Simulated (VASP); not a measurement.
**TaSeS under changes of volume**

One of the cells (22.213 Å³/atom); the others are scaled copies at fixed shape and fractional positions:

```
Ta Se S
1.0
     3.45607    0.00000    0.00000
    -1.72803    2.99304    0.00000
     0.00000    0.00000    6.44234
Ta Se S
1 1 1
Cartesian
  0.0000 0.0000 0.0683
  1.7280 0.9977 4.7925
  0.0000 1.9954 1.5816
```

The cell comes from a database or a generator and needn't be the stable form of this composition.

| Item | Value |
| --- | --- |
| Program | VASP 6.6.1 |
| Functional | PBEsol |
| Potentials or basis | VASP PAW PBE potentials, release 64 (Ta_pv, Se, S) |
| Cutoff | 520 eV |
| k mesh | 9 × 9 × 4 |
| Occupations | fermi-dirac, width 0.05 eV |
| Spin | no spin polarisation |

```csv
volume (Å³/atom),energy over the lowest point (meV/atom),pressure (GPa),largest force (eV/Å)
20.471,?,?,?
20.907,0.00,0.4,0.221
21.342,2.19,-2.0,0.096
22.213,24.78,-6.2,0.660
22.649,43.95,-7.9,0.912
23.085,67.67,-9.5,1.144
```

Problem. What does the run at 20.471 Å³/atom give?

Solution. Energy over the lowest point 4.81 meV/atom; pressure 3.1 GPa; largest force 0.565 eV/Å.

Worked out: A Birch-Murnaghan fit of order 3 (a polynomial in V^(-2/3)) to the other rows has its minimum at 20.98 Å³/atom with B0 = V·E''(V) = 122 GPa and B' = 4.3 at fixed shape and positions, which overstates the stiffness. It gives 4.82 meV/atom at 20.471 Å³/atom, against the run's 4.81, and -dE/dV = 3.2 GPa, against 3.1.

Energies are extrapolated to zero smearing.

Caveats: the PAW data sets were made with another functional, which shifts forces and pressure a little; this functional lacks dispersion, which binds the layers, so the pressure and a relaxed spacing across them are unreliable.

Cost: 6 timed runs behind this (PBEsol equation of state; inputs of 3 atoms) took 54 to 66 s of wall time each (median 61 s), on one MPI rank of Intel Xeon Platinum 8175M (Skylake/Cascade Lake). Launch command: `mpirun -np 1 vasp_std > vasp.out`. The hosts were shared with other jobs.
